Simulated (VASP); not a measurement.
# HgPd (P4/mmm) in VASP: further runs

Runs on HgPd. Level: PBEsol. Tasks: electric field gradients.

Program: VASP 6.6.1. These are calculated values, not measurements. Logs are shortened: lines on timing, memory, paths and dates and some standing lists are left out, and cuts for length are marked.

## 1. The cell of the first run

It takes space group P4/mmm (No. 123, tetragonal). Conventional cell: a = 3.040 Å, b = 3.040 Å, c = 3.704 Å, α = 90.00°, β = 90.00°, γ = 90.00°. Hg (site symmetry 4/mmm) has 8 Pd at 2.84 Å and 6 Hg at 3.04 to 3.70 Å within 3.8 Å. Pd (site symmetry 4/mmm) has 8 Hg at 2.84 Å and 6 Pd at 3.04 to 3.70 Å within 3.8 Å.

## 2. Electric field gradients, PBEsol (17.12 Å³/atom)

Contents of INCAR:

```
SYSTEM = HgPd
  PREC = Accurate
  ENCUT = 520
  EDIFF = 1E-8
  ISMEAR = -1
  SIGMA = 0.05
  LREAL = .False.
  LASPH = .True.
  NELM = 80
  ALGO = Normal
  ISIF = 2
  LWAVE = .False.
  LCHARG = .False.
  GGA = PS
  LEFG = .True.
  NBANDS = 18
```

Contents of KPOINTS:

```
regular mesh
0
Gamma
  11 11 9
  0 0 0
```

Contents of POSCAR:

```
HgPd
1.0
    3.0400189189      0.0000000000      0.0000000000
    0.0000000000      3.0400189189      0.0000000000
    0.0000000000      0.0000000000      3.7042658708
Hg Pd
1 1
Direct
    0.0000000000      0.0000000000      0.0000000000
    0.5000000000      0.5000000000      0.5000000000
```

Potentials or basis: VASP PAW PBE potentials, release 64 (Hg, Pd).

Launch:

```bash
$ cat potpaw_PBE.64/Hg/POTCAR potpaw_PBE.64/Pd/POTCAR > POTCAR
$ mpirun -np 1 vasp_std > vasp.out
```

OUTCAR:

```text
SYSTEM = HgPd
   PREC = Accurate
   ENCUT = 520
   EDIFF = 1E-8
   ISMEAR = -1
   LREAL = .False.
   LASPH = .True.
   NELM = 80
   ISIF = 2
   GGA = PS

 ion  position               nearest neighbor table
   1  0.000  0.000  0.000-   2 2.84   2 2.84   2 2.84   2 2.84   2 2.84   2 2.84   2 2.84   2 2.84

   2  0.500  0.500  0.500-   1 2.84   1 2.84   1 2.84   1 2.84   1 2.84   1 2.84   1 2.84   1 2.84

  LATTYP: Found a simple tetragonal cell.
 ALAT       =     3.0400189189
 C/A-ratio  =     1.2185009270

  Lattice vectors:

 A1 = (   3.0400189189,   0.0000000000,   0.0000000000)
 A2 = (   0.0000000000,   3.0400189189,   0.0000000000)
 A3 = (   0.0000000000,   0.0000000000,   3.7042658708)

Analysis of symmetry for initial positions (statically):
=====================================================================
 Subroutine PRICEL returns:
 Original cell was already a primitive cell.

 Routine SETGRP: Setting up the symmetry group for a
 simple tetragonal supercell.

 Subroutine GETGRP returns: Found 16 space group operations
 (whereof 16 operations were pure point group operations)
 out of a pool of 16 trial point group operations.

The static configuration has the point symmetry D_4h.

Analysis of symmetry for dynamics (positions and initial velocities):
=====================================================================
 Subroutine PRICEL returns:
 Original cell was already a primitive cell.

 Routine SETGRP: Setting up the symmetry group for a
 simple tetragonal supercell.

 Subroutine GETGRP returns: Found 16 space group operations
 (whereof 16 operations were pure point group operations)
 out of a pool of 16 trial point group operations.

The dynamic configuration has the point symmetry D_4h.

 Subroutine INISYM returns: Found 16 space group operations
 (whereof 16 operations are pure point group operations),
 and found     1 'primitive' translations

----------------------------------------------------------------------------------------

                                     Primitive cell

  volume of cell :      34.2338

  direct lattice vectors                    reciprocal lattice vectors
[... 121 lines left out ...]
 maximum number of plane-waves:       934
 NGX is ok and might be reduce to    24
   NGX = 11   NGY = 11   NGZ = 13

 number of electron      22.0000000 magnetization

 Free energy of the ion-electron system (eV)
  ---------------------------------------------------
  ext. energy  EPLUGINS =         0.00000000
  ---------------------------------------------------
  free energy    TOTEN  =        -6.98706431 eV

  energy without entropy =       -6.98286827  energy(sigma->0) =       -6.98496629

 E-fermi :   6.6564     XC(G=0): -12.6738

 val. band max:        6.6548358381   @ k =   0.4545   0.0909   0.4444
 cond. band min:       6.7148201280   @ k =   0.2727   0.1818   0.4444
 fundamental gap:      0.0599842899
 Fermi energy:         6.6564263584

 k-point     1 :       0.0000    0.0000    0.0000
  band No.  band energies     occupation
      1      -3.0460      2.00000
      2      -1.8476      2.00000
      3      -1.5564      2.00000
      4      -0.2845      2.00000
      5      -0.2845      2.00000
      6       0.1908      2.00000
[... 481 lines left out ...]
      5      -0.2144      2.00000
      6       0.0297      2.00000
[... 10 lines left out ...]
     17      21.9456      0.00000
     18      23.1631      0.00000

 [... further k-points ...]

------------------------ aborting loop because EDIFF is reached ----------------------------------------

  FORCE on cell =-STRESS in cart. coord.  units (eV):
  Direction    XX          YY          ZZ          XY          YZ          ZX
  --------------------------------------------------------------------------------------
  -------------------------------------------------------------------------------------
  Total       -0.1434531     -0.1434531      0.0319303      0.0000000      0.0000000     -0.0000000
  in kB       -6.7137595     -6.7137595      1.4943716      0.0000000      0.0000000     -0.0000000
  external PRESSURE =      -3.9777158 kB  Pullay stress =       0.0000000 kB

 VOLUME and BASIS-vectors are now :
 -----------------------------------------------------------------------------
  energy-cutoff  :      520.00
  volume of cell :       34.23
      direct lattice vectors                 reciprocal lattice vectors
     3.040018919  0.000000000  0.000000000     0.328945321  0.000000000  0.000000000
     0.000000000  3.040018919  0.000000000     0.000000000  0.328945321  0.000000000
     0.000000000  0.000000000  3.704265871     0.000000000  0.000000000  0.269959024

 POSITION                                       TOTAL-FORCE (eV/Angst)
 -----------------------------------------------------------------------------------
      0.00000      0.00000      0.00000         0.000000      0.000000      0.000000
      1.52001      1.52001      1.85213         0.000000      0.000000      0.000000
 -----------------------------------------------------------------------------------
    total drift:                                0.000000      0.000000     -0.000000

  FREE ENERGIE OF THE ION-ELECTRON SYSTEM (eV)
  ---------------------------------------------------
  free  energy   TOTEN  =        -6.9870643092 eV

  energy  without entropy=       -6.9828682743  energy(sigma->0) =       -6.98496629

 Electric field gradients (V/A^2)
---------------------------------------------------------------------
 ion       V_xx      V_yy      V_zz      V_xy      V_xz      V_yz
---------------------------------------------------------------------
   1      40.844    40.844   -81.687    -0.000    -0.000    -0.000
   2      -8.121    -8.121    16.243     0.000     0.000     0.000
---------------------------------------------------------------------

 Electric field gradients after diagonalization (V/A^2)
 (convention: |V_zz| > |V_xx| > |V_yy|)
----------------------------------------------------------------------
 ion       V_xx      V_yy      V_zz     asymmetry (V_yy - V_xx)/ V_zz
----------------------------------------------------------------------
   1      40.844    40.844   -81.687       0.000
   2      -8.121    -8.121    16.243       0.000
----------------------------------------------------------------------

           NMR quadrupolar parameters

 Cq : quadrupolar parameter    Cq=e*Q*V_zz/h
 eta: asymmetry parameters     (V_yy - V_xx)/ V_zz
 Q  : nuclear electric quadrupole moment in mb (millibarn)
----------------------------------------------------------------------
 ion       Cq(MHz)       eta       Q (mb)
----------------------------------------------------------------------
   1      -0.198       0.000       1.000
   2       0.039       0.000       1.000
----------------------------------------------------------------------
```

OSZICAR:

```text
N       E                     dE             d eps       ncg     rms          rms(c)
DAV:   1     0.153160537783E+03    0.15316E+03   -0.11848E+04  3836   0.122E+03
DAV:   2    -0.428205812689E+01   -0.15744E+03   -0.14898E+03  3876   0.300E+02
DAV:   3    -0.735755111795E+01   -0.30755E+01   -0.30651E+01  4342   0.477E+01
DAV:   4    -0.737118352170E+01   -0.13632E-01   -0.13630E-01  4248   0.283E+00
DAV:   5    -0.737135609639E+01   -0.17257E-03   -0.17257E-03  4274   0.365E-01    0.957E+00
DAV:   6    -0.703358220472E+01    0.33777E+00   -0.57619E-01  4088   0.123E+01    0.724E+00
DAV:   7    -0.699782583778E+01    0.35756E-01   -0.19879E-01  4002   0.399E+00    0.285E+00
DAV:   8    -0.698886796719E+01    0.89579E-02   -0.40047E-02  4016   0.217E+00    0.126E+00
DAV:   9    -0.698708089794E+01    0.17871E-02   -0.83215E-03  4028   0.127E+00    0.157E-01
DAV:  10    -0.698706352670E+01    0.17371E-04   -0.23556E-04  4068   0.128E-01    0.582E-02
DAV:  11    -0.698706463569E+01   -0.11090E-05   -0.37210E-05  4126   0.579E-02    0.548E-03
DAV:  12    -0.698706417676E+01    0.45893E-06   -0.24172E-06  4132   0.216E-02    0.528E-03
DAV:  13    -0.698706430720E+01   -0.13044E-06   -0.18251E-07  4224   0.565E-03    0.729E-04
DAV:  14    -0.698706430921E+01   -0.20168E-08   -0.10946E-08  2194   0.126E-03
   1 F= -.69870643E+01 E0= -.69849663E+01  d E =-.419603E-02
```

stdout:

```text
POSCAR found type information on POSCAR HgPd
 POSCAR found :  2 types and       2 ions
 scaLAPACK will be used
 -----------------------------------------------------------------------------
|                                                                             |
|                                                                             |
|     You enforced a specific xc type in the INCAR file but a different       |
|     I HOPE YOU KNOW WHAT YOU ARE DOING!                                     |
|                                                                             |
 -----------------------------------------------------------------------------

 LDA part: xc-table for (Slater+PW92), standard interpolation
 POSCAR, INCAR and KPOINTS ok, starting setup
 FFT: planning ... GRIDC
 FFT: planning ... GRID_SOFT
 FFT: planning ... GRID
 WAVECAR not read
 entering main loop
ion   1

ion   2
```

It took 25 s on 1 thread of AMD EPYC 9R45 (Zen 5), shared host; peak memory 0.16 GiB.

What came out:

* Free energy: -6.9871 eV
* Pressure: -0.4 GPa
* Band gap on the k mesh: zero (bands 11 and 12 overlap by 3.24 eV)
* Largest electric field gradient by atom: Hg -81.7; Pd +16.2 V/Å²

Electric field gradients, principal values (V/Å²):
```csv
atom,least,middle,greatest (by size)
1 Hg,40.844,40.844,-81.687
2 Pd,-8.121,-8.121,16.243
```

Caveat: without QUAD_EFG the Cq values of the log hold for a quadrupole moment of 1 mb, not for the nuclei; the PAW data sets were made with another functional, which shifts forces and pressure a little; spin-orbit coupling is left out, which moves the levels of the heavy elements.

## 3. Electric field gradients, PBEsol (17.29 Å³/atom)

This run uses another cell than the first one, of 17.29 Å³/atom.

Contents of INCAR:

```
PREC = Accurate
ENCUT = 520
EDIFF = 1E-8
ISMEAR = -1
SIGMA = 0.05
LREAL = False
LASPH = True
NELM = 100
ALGO = Normal
ISIF = 2
LWAVE = False
LCHARG = False
GGA = PS
LEFG = True
NBANDS = 18
```

Contents of KPOINTS:

```
regular mesh
0
Gamma
  11 11 9
```

Contents of POSCAR:

```
HgPd
1.0
    3.0500190532      0.0000000000      0.0000000000
    0.0000000000      3.0500190532      0.0000000000
    0.0000000000      0.0000000000      3.7164510437
Hg Pd
1 1
Direct
    0.0000000000      0.0000000000      0.0000000000
    0.5000000000      0.5000000000      0.5000000000
```

Potentials or basis: VASP PAW PBE potentials, release 64 (Hg, Pd).

Launch:

```bash
$ cat potpaw_PBE.64/Hg/POTCAR potpaw_PBE.64/Pd/POTCAR > POTCAR
$ mpirun -np 1 vasp_std > vasp.out
```

OUTCAR:

```text
PREC = Accurate
   ENCUT = 520
   EDIFF = 1E-8
   ISMEAR = -1
   LREAL = False
   LASPH = True
   NELM = 100
   ISIF = 2
   GGA = PS

 ion  position               nearest neighbor table
   1  0.000  0.000  0.000-   2 2.85   2 2.85   2 2.85   2 2.85   2 2.85   2 2.85   2 2.85   2 2.85

   2  0.500  0.500  0.500-   1 2.85   1 2.85   1 2.85   1 2.85   1 2.85   1 2.85   1 2.85   1 2.85

  LATTYP: Found a simple tetragonal cell.
 ALAT       =     3.0500190532
 C/A-ratio  =     1.2185009270

  Lattice vectors:

 A1 = (   3.0500190532,   0.0000000000,   0.0000000000)
 A2 = (   0.0000000000,   3.0500190532,   0.0000000000)
 A3 = (   0.0000000000,   0.0000000000,   3.7164510437)

Analysis of symmetry for initial positions (statically):
=====================================================================
 Subroutine PRICEL returns:
 Original cell was already a primitive cell.

[... 695 lines left out ...]
  volume of cell :       34.57
      direct lattice vectors                 reciprocal lattice vectors
     3.050019053  0.000000000  0.000000000     0.327866804  0.000000000  0.000000000
     0.000000000  3.050019053  0.000000000     0.000000000  0.327866804  0.000000000
     0.000000000  0.000000000  3.716451044     0.000000000  0.000000000  0.269073906

 POSITION                                       TOTAL-FORCE (eV/Angst)
 -----------------------------------------------------------------------------------
      0.00000      0.00000      0.00000         0.000000      0.000000      0.000000
      1.52501      1.52501      1.85823         0.000000      0.000000      0.000000
 -----------------------------------------------------------------------------------
    total drift:                                0.000000      0.000000     -0.000000

  FREE ENERGIE OF THE ION-ELECTRON SYSTEM (eV)
  ---------------------------------------------------
  free  energy   TOTEN  =        -6.9849972991 eV

  energy  without entropy=       -6.9807260158  energy(sigma->0) =       -6.98286166

 Electric field gradients (V/A^2)
---------------------------------------------------------------------
 ion       V_xx      V_yy      V_zz      V_xy      V_xz      V_yz
---------------------------------------------------------------------
   1      40.544    40.544   -81.089    -0.000     0.000     0.000
   2      -7.911    -7.911    15.822     0.000     0.000    -0.000
---------------------------------------------------------------------

 Electric field gradients after diagonalization (V/A^2)
 (convention: |V_zz| > |V_xx| > |V_yy|)
----------------------------------------------------------------------
 ion       V_xx      V_yy      V_zz     asymmetry (V_yy - V_xx)/ V_zz
----------------------------------------------------------------------
   1      40.544    40.544   -81.089       0.000
   2      -7.911    -7.911    15.822       0.000
----------------------------------------------------------------------

           NMR quadrupolar parameters

 Cq : quadrupolar parameter    Cq=e*Q*V_zz/h
 eta: asymmetry parameters     (V_yy - V_xx)/ V_zz
 Q  : nuclear electric quadrupole moment in mb (millibarn)
----------------------------------------------------------------------
 ion       Cq(MHz)       eta       Q (mb)
----------------------------------------------------------------------
   1      -0.196       0.000       1.000
   2       0.038       0.000       1.000
----------------------------------------------------------------------
```

It took 25 s on 1 thread of AMD EPYC 9R45 (Zen 5), shared host; peak memory 0.17 GiB.

What came out:

* Free energy: -6.9850 eV
* Pressure: -1.8 GPa
* Band gap on the k mesh: zero (bands 11 and 12 overlap by 3.18 eV)
* Largest electric field gradient by atom: Hg -81.1; Pd +15.8 V/Å²

Electric field gradients, principal values (V/Å²):
```
atom   least  middle  greatest (by size)
1 Hg  40.544  40.544             -81.089
2 Pd  -7.911  -7.911              15.822
```

Caveat: without QUAD_EFG the Cq values of the log hold for a quadrupole moment of 1 mb, not for the nuclei; the PAW data sets were made with another functional, which shifts forces and pressure a little; spin-orbit coupling is left out, which moves the levels of the heavy elements.

## 4. Electric field gradients, PBEsol (17.29 Å³/atom)

This run uses another cell than the first one, of 17.29 Å³/atom.

Contents of INCAR:

```
SYSTEM = HgPd
PREC = Accurate
ENCUT = 520
EDIFF = 1E-8
ISMEAR = -1
SIGMA = 0.05
LREAL = .FALSE.
LASPH = .TRUE.
NELM = 100
ALGO = Normal
ISIF = 2
LWAVE = .FALSE.
LCHARG = .FALSE.
GGA = PS
LEFG = .TRUE.
NBANDS = 18
```

Contents of KPOINTS:

```
regular mesh
0
G
  11 11 9
  0 0 0
```

POSCAR is that of step 3.

Potentials or basis: VASP PAW PBE potentials, release 64 (Hg, Pd).

Launch:

```bash
$ cat potpaw_PBE.64/Hg/POTCAR potpaw_PBE.64/Pd/POTCAR > POTCAR
$ mpirun -np 1 vasp_std > vasp.out
```

OUTCAR:

```text
SYSTEM = HgPd
   PREC = Accurate
   ENCUT = 520
   EDIFF = 1E-8
   ISMEAR = -1
   LREAL = .FALSE.
   LASPH = .TRUE.
   NELM = 100
   ISIF = 2
   GGA = PS

 ion  position               nearest neighbor table
   1  0.000  0.000  0.000-   2 2.85   2 2.85   2 2.85   2 2.85   2 2.85   2 2.85   2 2.85   2 2.85

   2  0.500  0.500  0.500-   1 2.85   1 2.85   1 2.85   1 2.85   1 2.85   1 2.85   1 2.85   1 2.85

  LATTYP: Found a simple tetragonal cell.
 ALAT       =     3.0500190532
 C/A-ratio  =     1.2185009270

  Lattice vectors:

 A1 = (   3.0500190532,   0.0000000000,   0.0000000000)
[... 718 lines left out ...]
  free  energy   TOTEN  =        -6.9849972991 eV

  energy  without entropy=       -6.9807260158  energy(sigma->0) =       -6.98286166

 Electric field gradients (V/A^2)
---------------------------------------------------------------------
 ion       V_xx      V_yy      V_zz      V_xy      V_xz      V_yz
---------------------------------------------------------------------
   1      40.544    40.544   -81.089    -0.000     0.000     0.000
   2      -7.911    -7.911    15.822     0.000     0.000    -0.000
---------------------------------------------------------------------

 Electric field gradients after diagonalization (V/A^2)
 (convention: |V_zz| > |V_xx| > |V_yy|)
----------------------------------------------------------------------
 ion       V_xx      V_yy      V_zz     asymmetry (V_yy - V_xx)/ V_zz
----------------------------------------------------------------------
   1      40.544    40.544   -81.089       0.000
   2      -7.911    -7.911    15.822       0.000
----------------------------------------------------------------------

           NMR quadrupolar parameters

 Cq : quadrupolar parameter    Cq=e*Q*V_zz/h
 eta: asymmetry parameters     (V_yy - V_xx)/ V_zz
 Q  : nuclear electric quadrupole moment in mb (millibarn)
----------------------------------------------------------------------
 ion       Cq(MHz)       eta       Q (mb)
----------------------------------------------------------------------
   1      -0.196       0.000       1.000
   2       0.038       0.000       1.000
----------------------------------------------------------------------
```

Run time: 26 s. Hardware: 1 thread of AMD EPYC 9R45 (Zen 5), shared host; peak memory 0.17 GiB.

Results:

```yaml
Free_energy: -6.9850 eV
Pressure: -1.8 GPa
Band_gap_on_the_k_mesh: zero (bands 11 and 12 overlap by 3.18 eV)
Largest_electric_field_gradient_by_atom: Hg -81.1; Pd +15.8 V/Å²
```

Stress tensor (GPa, compression positive):
```
-2.05  0.00  0.00
 0.00 -2.05  0.00
 0.00  0.00 -1.23
```

Levels at points of the mesh, in eV from the Fermi level:
```tsv
k point	band 8	band 9	band 10	band 11	band 12	band 13	band 14	band 15
(0.00, 0.00, 0.00)	-2.68	-1.49	-1.49	-1.35	2.68	8.06	8.06	8.29
```

Electric field gradients, principal values (V/Å²):
```csv
atom,least,middle,greatest (by size)
1 Hg,40.544,40.544,-81.089
2 Pd,-7.911,-7.911,15.822
```

Caveat: without QUAD_EFG the Cq values of the log hold for a quadrupole moment of 1 mb, not for the nuclei; the PAW data sets were made with another functional, which shifts forces and pressure a little; spin-orbit coupling is left out, which moves the levels of the heavy elements.

The gap in the log of VASP goes by the Fermi energy; the results here count the filled bands.